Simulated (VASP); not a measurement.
# MgScAlO4 (R3m) in VASP: relaxation of the atoms with PBEsol

Aim: the relaxation of the atoms of MgScAlO4 with PBEsol.

Program: VASP 6.6.1. These are calculated values, not measurements. Logs are shortened: lines on timing, memory, paths and dates and some standing lists are left out, and cuts for length are marked.

**1. The cell of the first run**

It takes space group R3m (No. 160, trigonal). The conventional cell has a = 3.269 Å, b = 3.269 Å, c = 25.070 Å, α = 90.00°, β = 90.00°, γ = 120.00°. Within 2.6 Å of Mg (site symmetry 3m) lie 5 O at 1.96 to 2.40 Å. Within 2.8 Å of Sc (site symmetry 3m) lie 6 O at 2.15 Å. Al (site symmetry 3m) has 5 O at 1.86 to 1.89 Å within 2.5 Å. O (site symmetry 3m) has 3 Al at 1.89 Å and 1 Mg at 2.40 Å within 2.5 Å. O (site symmetry 3m) has 1 Al at 1.88 Å and 3 Mg at 1.96 Å within 2.5 Å. Within 2.8 Å of O (site symmetry 3m) lie 1 Mg at 2.01 Å and 3 Sc at 2.15 Å and 3 O at 2.80 Å. Within 2.5 Å of O (site symmetry 3m) lie 1 Al at 1.86 Å and 3 Sc at 2.15 Å.

**2. Relaxation of the atoms, PBEsol**

File INCAR:

```
SYSTEM = MgScAlO4
ALGO     = Normal         ! electronic algorithm
EDIFF    = 1E-6           ! SCF threshold, eV
EDIFFG   = -0.01          ! ionic threshold
ENCUT    = 520            ! plane-wave cutoff, eV
GGA      = PS             ! functional
IBRION   = 2              ! ionic algorithm
ISIF     = 2              ! what is computed and relaxed
ISMEAR   = 0              ! smearing method
KPAR     = 4            
LASPH    = .True.         ! aspherical terms in the spheres
LCHARG   = .False.        ! write CHGCAR
LREAL    = .False.        ! projectors in reciprocal space
LWAVE    = .False.        ! write WAVECAR
NELM     = 80             ! most SCF steps
NSW      = 60             ! ionic steps
PREC     = Accurate       ! precision mode
SIGMA    = 0.02           ! smearing width, eV
```

File KPOINTS:

```
k-points
0
Gamma
  12 12 12
  0 0 0
```

File POSCAR:

```
MgScAlO4
1.0
    1.6342874651      0.9435563079      8.3566713346
   -1.6342874651      0.9435563079      8.3566713346
    0.0000000000     -1.8871126159      8.3566713346
Mg Sc Al O
1 1 1 4
Direct
    0.7831530000      0.7831530000      0.7831530000
    0.9954016700      0.9954016700      0.9954016700
    0.2132843300      0.2132843300      0.2132843300
    0.8789923300      0.8789923300      0.8789923300
    0.1382220000      0.1382220000      0.1382220000
    0.7031193300      0.7031193300      0.7031193300
    0.2875240000      0.2875240000      0.2875240000
```

Potentials or basis: VASP PAW PBE potentials, release 64 (Mg, Sc_sv, Al, O).

Command:

```sh
> cat potpaw_PBE.64/Mg/POTCAR potpaw_PBE.64/Sc_sv/POTCAR potpaw_PBE.64/Al/POTCAR potpaw_PBE.64/O/POTCAR > POTCAR
> mpirun -np 4 vasp_std > vasp.out
```

OUTCAR:

```text
SYSTEM = MgScAlO4
   EDIFF = 1E-6
   EDIFFG = -0.01
   ENCUT = 520
   GGA = PS
   IBRION = 2
   ISIF = 2
   ISMEAR = 0
   LASPH = .True.
   LREAL = .False.
   NELM = 80
   NSW = 60
   PREC = Accurate

 ion  position               nearest neighbor table
   1  0.783  0.783  0.783-   5 1.96   5 1.96   5 1.96   6 2.01   4 2.40   3 3.07   3 3.07   3 3.07

   2  0.995  0.995  0.995-   6 2.15   6 2.15   6 2.15   7 2.15   7 2.15   7 2.15
   3  0.213  0.213  0.213-   7 1.86   5 1.88   4 1.89   4 1.89   4 1.89   1 3.07   1 3.07   1 3.07

   4  0.879  0.879  0.879-   3 1.89   3 1.89   3 1.89   1 2.40
   5  0.138  0.138  0.138-   3 1.88   1 1.96   1 1.96   1 1.96
   6  0.703  0.703  0.703-   1 2.01   2 2.15   2 2.15   2 2.15
   7  0.288  0.288  0.288-   3 1.86   2 2.15   2 2.15   2 2.15

  LATTYP: Found a trigonal (rhomboedric) cell.
 ALAT       =     8.5670969307
 COS(alpha) =     0.9272187461

  Lattice vectors:

 A1 = (   1.6342874651,   0.9435563079,   8.3566713346)
 A2 = (  -1.6342874651,   0.9435563079,   8.3566713346)
 A3 = (   0.0000000000,  -1.8871126159,   8.3566713346)

Analysis of symmetry for initial positions (statically):
=====================================================================
 Subroutine PRICEL returns:
 Original cell was already a primitive cell.

 Routine SETGRP: Setting up the symmetry group for a
 trigonal (rhombohedral) supercell.

 Subroutine GETGRP returns: Found  6 space group operations
 (whereof  6 operations were pure point group operations)
 out of a pool of 12 trial point group operations.

The static configuration has the point symmetry C_3v.

Analysis of symmetry for dynamics (positions and initial velocities):
=====================================================================
 Subroutine PRICEL returns:
 Original cell was already a primitive cell.

 Routine SETGRP: Setting up the symmetry group for a
 trigonal (rhombohedral) supercell.

 Subroutine GETGRP returns: Found  6 space group operations
 (whereof  6 operations were pure point group operations)
 out of a pool of 12 trial point group operations.

The dynamic configuration has the point symmetry C_3v.

 Subroutine INISYM returns: Found  6 space group operations
 (whereof  6 operations are pure point group operations),
 and found     1 'primitive' translations

----------------------------------------------------------------------------------------

                                     Primitive cell

  volume of cell :      77.3180

  direct lattice vectors                    reciprocal lattice vectors
     1.634287465  0.943556308  8.356671335     0.305943728  0.176636694  0.039888290
    -1.634287465  0.943556308  8.356671335    -0.305943728  0.176636694  0.039888290
     0.000000000 -1.887112616  8.356671335     0.000000000 -0.353273388  0.039888290

  length of vectors
     8.567096931  8.567096931  8.567096931     0.355518160  0.355518160  0.355518160

  position of ions in fractional coordinates (direct lattice)
     0.783153000  0.783153000  0.783153000
     0.995401670  0.995401670  0.995401670
     0.213284330  0.213284330  0.213284330
     0.878992330  0.878992330  0.878992330
     0.138222000  0.138222000  0.138222000
     0.703119330  0.703119330  0.703119330
     0.287524000  0.287524000  0.287524000

  ion indices of the primitive-cell ions
   primitive index   ion index
                 1           1
                 2           2
                 3           3
                 4           4
                 5           5
                 6           6
                 7           7

----------------------------------------------------------------------------------------

 KPOINTS: k-points

Automatic generation of k-mesh.
 Grid dimensions read from file:
 generate k-points for:   12   12   12

 Generating k-lattice:

  Cartesian coordinates                     Fractional coordinates (reciprocal lattice)
     0.025495311  0.014719724  0.003324024     0.083333333  0.000000000  0.000000000
    -0.025495311  0.014719724  0.003324024     0.000000000  0.083333333  0.000000000
     0.000000000 -0.029439449  0.003324024     0.000000000  0.000000000  0.083333333

  Length of vectors
     0.029626513  0.029626513  0.029626513

  Shift w.r.t. Gamma in fractional coordinates (k-lattice)
     0.000000000  0.000000000  0.000000000

 Subroutine IBZKPT returns following result:
 ===========================================

 Found    189 irreducible k-points:

 Following reciprocal coordinates:
            Coordinates               Weight
  0.000000  0.000000  0.000000      1.000000
  0.083333  0.000000  0.000000      6.000000
  0.166667  0.000000  0.000000      6.000000
  0.250000  0.000000  0.000000      6.000000
  0.333333  0.000000  0.000000      6.000000
  0.416667 -0.000000  0.000000      6.000000
[... 16 lines left out ...]
  0.500000  0.166667  0.000000     12.000000
 -0.416667  0.166667 -0.000000     12.000000
 [... further k-points ...]
   k-points           NKPTS =    189   k-points in BZ     NKDIM =    189   number of bands    NBANDS=     24
   number of dos      NEDOS =    301   number of ions     NIONS =      7
   total plane-waves  NPLWV = 262144
   dimension x,y,z NGX =    64 NGY =   64 NGZ =   64
   dimension x,y,z NGXF=   128 NGYF=  128 NGZF=  128
   ions per type =               1   1   1   4
   NGX,Y,Z   is equivalent  to a cutoff of  12.42, 12.42, 12.42 a.u.
   NGXF,Y,Z  is equivalent  to a cutoff of  24.84, 24.84, 24.84 a.u.
 SYSTEM =  MgScAlO4
   PREC   = accura    normal or accurate (medium, high low for compatibility)
   ISTART =      0    job   : 0-new  1-cont  2-samecut
   ICHARG =      2    charge: 1-file 2-atom 10-const
   ISPIN  =      1    spin polarized calculation?
   LNONCOLLINEAR =      F non collinear calculations
   LSORBIT =      F    spin-orbit coupling
   LASPH  =      T    aspherical Exc in radial PAW
   ENCUT  =  520.0 eV  38.22 Ry    6.18 a.u.  15.93 15.93 15.93*2*pi/ulx,y,z
   NELM   =     80;   NELMIN=  2; NELMDL= -5     # of ELM steps
   EDIFF  = 0.1E-05   stopping-criterion for ELM
   LREAL  =      F    real-space projection
   EDIFFG = -.1E-01   stopping-criterion for IOM
   NSW    =     60    number of steps for IOM
   IBRION =      2    ionic relax: 0-MD 1-quasi-New 2-CG
   NFREE  =      1    steps in history (QN), initial steepest desc. (CG)
   ISIF   =      2    stress and relaxation
   ISYM   =      2    0-nonsym 1-usesym 2-fastsym
   POTIM  = 0.5000    time-step for ionic-motion
   TEBEG  =    0.0;   TEEND  =   0.0 temperature during run
   PSTRESS=    0.0 pullay stress
   NELECT =      40.0000    total number of electrons
   NUPDOWN=      -1.0000    fix difference up-down
   EMIN   =  10.00;   EMAX   =-10.00  energy-range for DOS
   EFERMI =   0.00;   METHOD = LEGACY
   ISMEAR =     0;   SIGMA  =   0.02  broadening in eV -4-tet -1-fermi 0-gaus
   EFERMI_NEDOS =   21; number of points for ismear=-14 and -15
   IALGO  =     38    algorithm
   IMIX   =      4    mixing-type and parameters
     AMIX     =   0.40;   BMIX     =  1.00
     AMIX_MAG =   1.60;   BMIX_MAG =  1.00
  volume/ion in A,a.u.               =      11.05        74.54
  Fermi-wavevector in a.u.,A,eV,Ry     =   1.314219  2.483515 23.499611  1.727173
  Thomas-Fermi vector in A             =   2.444488
   LORBIT       =      0    0 simple, 1 ext, 2 COOP (PROOUT), +10 PAW based schemes
   GGA     = PS    functional components
   LHFCALC =     F    Hartree Fock is set to
   AEXX    =    0.0000 exact exchange contribution
   IVDW    =     0    specifies the selected vdW correction
   LEPSILON=     F    determine dielectric tensor
   LRPA    =     F    only Hartree local field effects (RPA)
 conjugate gradient relaxation of ions
 non-spin polarized calculation
 Gauss-broadening in eV      SIGMA  =   0.02
  energy-cutoff  :      520.00
  volume of cell :       77.32
 maximum number of plane-waves:      2108
   NGX = 31   NGY = 31   NGZ = 31

--------------------------------------- Ionic step        1  -------------------------------------------

 number of electron      40.0000000 magnetization

 Free energy of the ion-electron system (eV)
  ---------------------------------------------------
  ext. energy  EPLUGINS =         0.00000000
  ---------------------------------------------------
  free energy    TOTEN  =       -55.34459465 eV

  energy without entropy =      -55.34459465  energy(sigma->0) =      -55.34459465

------------------------ aborting loop because EDIFF is reached ----------------------------------------

  FORCE on cell =-STRESS in cart. coord.  units (eV):
  Direction    XX          YY          ZZ          XY          YZ          ZX
  --------------------------------------------------------------------------------------
  -------------------------------------------------------------------------------------
  Total       -2.1011167     -2.1011167     -2.0986741      0.0000000      0.0000000      0.0000000
  in kB      -43.5391458    -43.5391458    -43.4885315      0.0000000      0.0000000      0.0000000
  external PRESSURE =     -43.5222744 kB  Pullay stress =       0.0000000 kB
[... 104 lines left out ...]
  FREE ENERGIE OF THE ION-ELECTRON SYSTEM (eV)
  ---------------------------------------------------
  free  energy   TOTEN  =       -55.3454527465 eV

  energy  without entropy=      -55.3454527465  energy(sigma->0) =      -55.34545275

[... ionic steps 4 to 7 ...]

--------------------------------------- Ionic step        8  -------------------------------------------

 number of electron      40.0000000 magnetization

------------------------ aborting loop because EDIFF is reached ----------------------------------------

  FORCE on cell =-STRESS in cart. coord.  units (eV):
  Direction    XX          YY          ZZ          XY          YZ          ZX
  --------------------------------------------------------------------------------------
  -------------------------------------------------------------------------------------
  Total       -2.0681537     -2.0681537     -2.0912530      0.0000000      0.0000000      0.0000000
  in kB      -42.8560905    -42.8560905    -43.3347527      0.0000000      0.0000000      0.0000000
  external PRESSURE =     -43.0156446 kB  Pullay stress =       0.0000000 kB
[... 67 lines left out ...]
  energy  without entropy=      -55.3459658347  energy(sigma->0) =      -55.34596583

--------------------------------------- Ionic step       10  -------------------------------------------

 number of electron      39.9999999 magnetization

 Free energy of the ion-electron system (eV)
  ---------------------------------------------------
  ext. energy  EPLUGINS =         0.00000000
  ---------------------------------------------------
  free energy    TOTEN  =       -55.34597311 eV

  energy without entropy =      -55.34597311  energy(sigma->0) =      -55.34597311

 E-fermi :   3.0417     XC(G=0): -10.8504

 val. band max:        2.9375916034   @ k =  -0.1667   0.4167   0.0833
 cond. band min:       7.0236598584   @ k =   0.0000   0.0000   0.0000
 fundamental gap:      4.0860682549
 Fermi energy:         3.0416710466

 k-point     1 :       0.0000    0.0000    0.0000
  band No.  band energies     occupation
      1     -44.1143      2.00000
      2     -22.9917      2.00000
      3     -22.6381      2.00000
      4     -22.6381      2.00000
      5     -15.0862      2.00000
      6     -13.5349      2.00000
[... 637 lines left out ...]
     23       8.7124      0.00000
     24      10.1520      0.00000

 [... further k-points ...]
[... 5 lines left out ...]
  --------------------------------------------------------------------------------------
  -------------------------------------------------------------------------------------
  Total       -2.0691837     -2.0691837     -2.0758917      0.0000000      0.0000000      0.0000000
  in kB      -42.8774346    -42.8774346    -43.0164359      0.0000000      0.0000000      0.0000000
  external PRESSURE =     -42.9237684 kB  Pullay stress =       0.0000000 kB
[... 22 lines left out ...]
  FREE ENERGIE OF THE ION-ELECTRON SYSTEM (eV)
  ---------------------------------------------------
  free  energy   TOTEN  =       -55.3459731106 eV

  energy  without entropy=      -55.3459731106  energy(sigma->0) =      -55.34597311

 reached required accuracy - stopping structural energy minimisation
```

Run time: 39 min. Hardware: 4 MPI ranks of Intel Xeon Platinum 8488C (Sapphire Rapids), shared host; peak memory 0.91 GiB.

Results:

- Free energy: -55.3460 eV
- Energy gained by relaxing: 0.2 meV/atom
- Ionic steps: 10
- Pressure after relaxing: -4.3 GPa
- Largest force after relaxing: 0.005 eV/Å
- Band gap on the k mesh: 4.09 eV (least direct gap 4.13 eV)

Forces in eV/Å, atoms in the order of the input:
```
Mg   0.000  0.000  0.002
Sc   0.000  0.000  0.002
Al   0.000  0.000 -0.001
O    0.000  0.000  0.002
O    0.000  0.000  0.004
O    0.000  0.000 -0.005
O    0.000  0.000 -0.003
```

The path:
```tsv
step	energy change (eV)	largest force (eV/Å)	pressure (GPa)
1	0.0000	0.1461	-4.35
2	-0.0008	0.0818	-4.33
3	-0.0009	0.0721	-4.30
4	-0.0012	0.0399	-4.30
5	-0.0012	0.0478	-4.29
6	-0.0013	0.0233	-4.30
7	-0.0013	0.0287	-4.30
8	-0.0014	0.0130	-4.30
9	-0.0014	0.0118	-4.30
10	-0.0014	0.0053	-4.29
```

Final structure:
```cif
data_structure
_symmetry_space_group_name_H-M 'P 1'
_symmetry_Int_Tables_number 1
_cell_length_a 8.5671
_cell_length_b 8.5671
_cell_length_c 8.5671
_cell_angle_alpha 21.995
_cell_angle_beta 21.995
_cell_angle_gamma 21.995
_cell_volume 77.32
loop_
_atom_site_label
_atom_site_type_symbol
_atom_site_fract_x
_atom_site_fract_y
_atom_site_fract_z
_atom_site_occupancy
Mg1 Mg 0.78276 0.78276 0.78276 1
Sc1 Sc 0.99522 0.99522 0.99522 1
Al1 Al 0.21339 0.21339 0.21339 1
O1 O 0.87935 0.87935 0.87935 1
O2 O 0.13834 0.13834 0.13834 1
O3 O 0.70279 0.70279 0.70279 1
O4 O 0.28784 0.28784 0.28784 1
```

Caveat: the PAW data sets were made with another functional, which shifts forces and pressure a little.
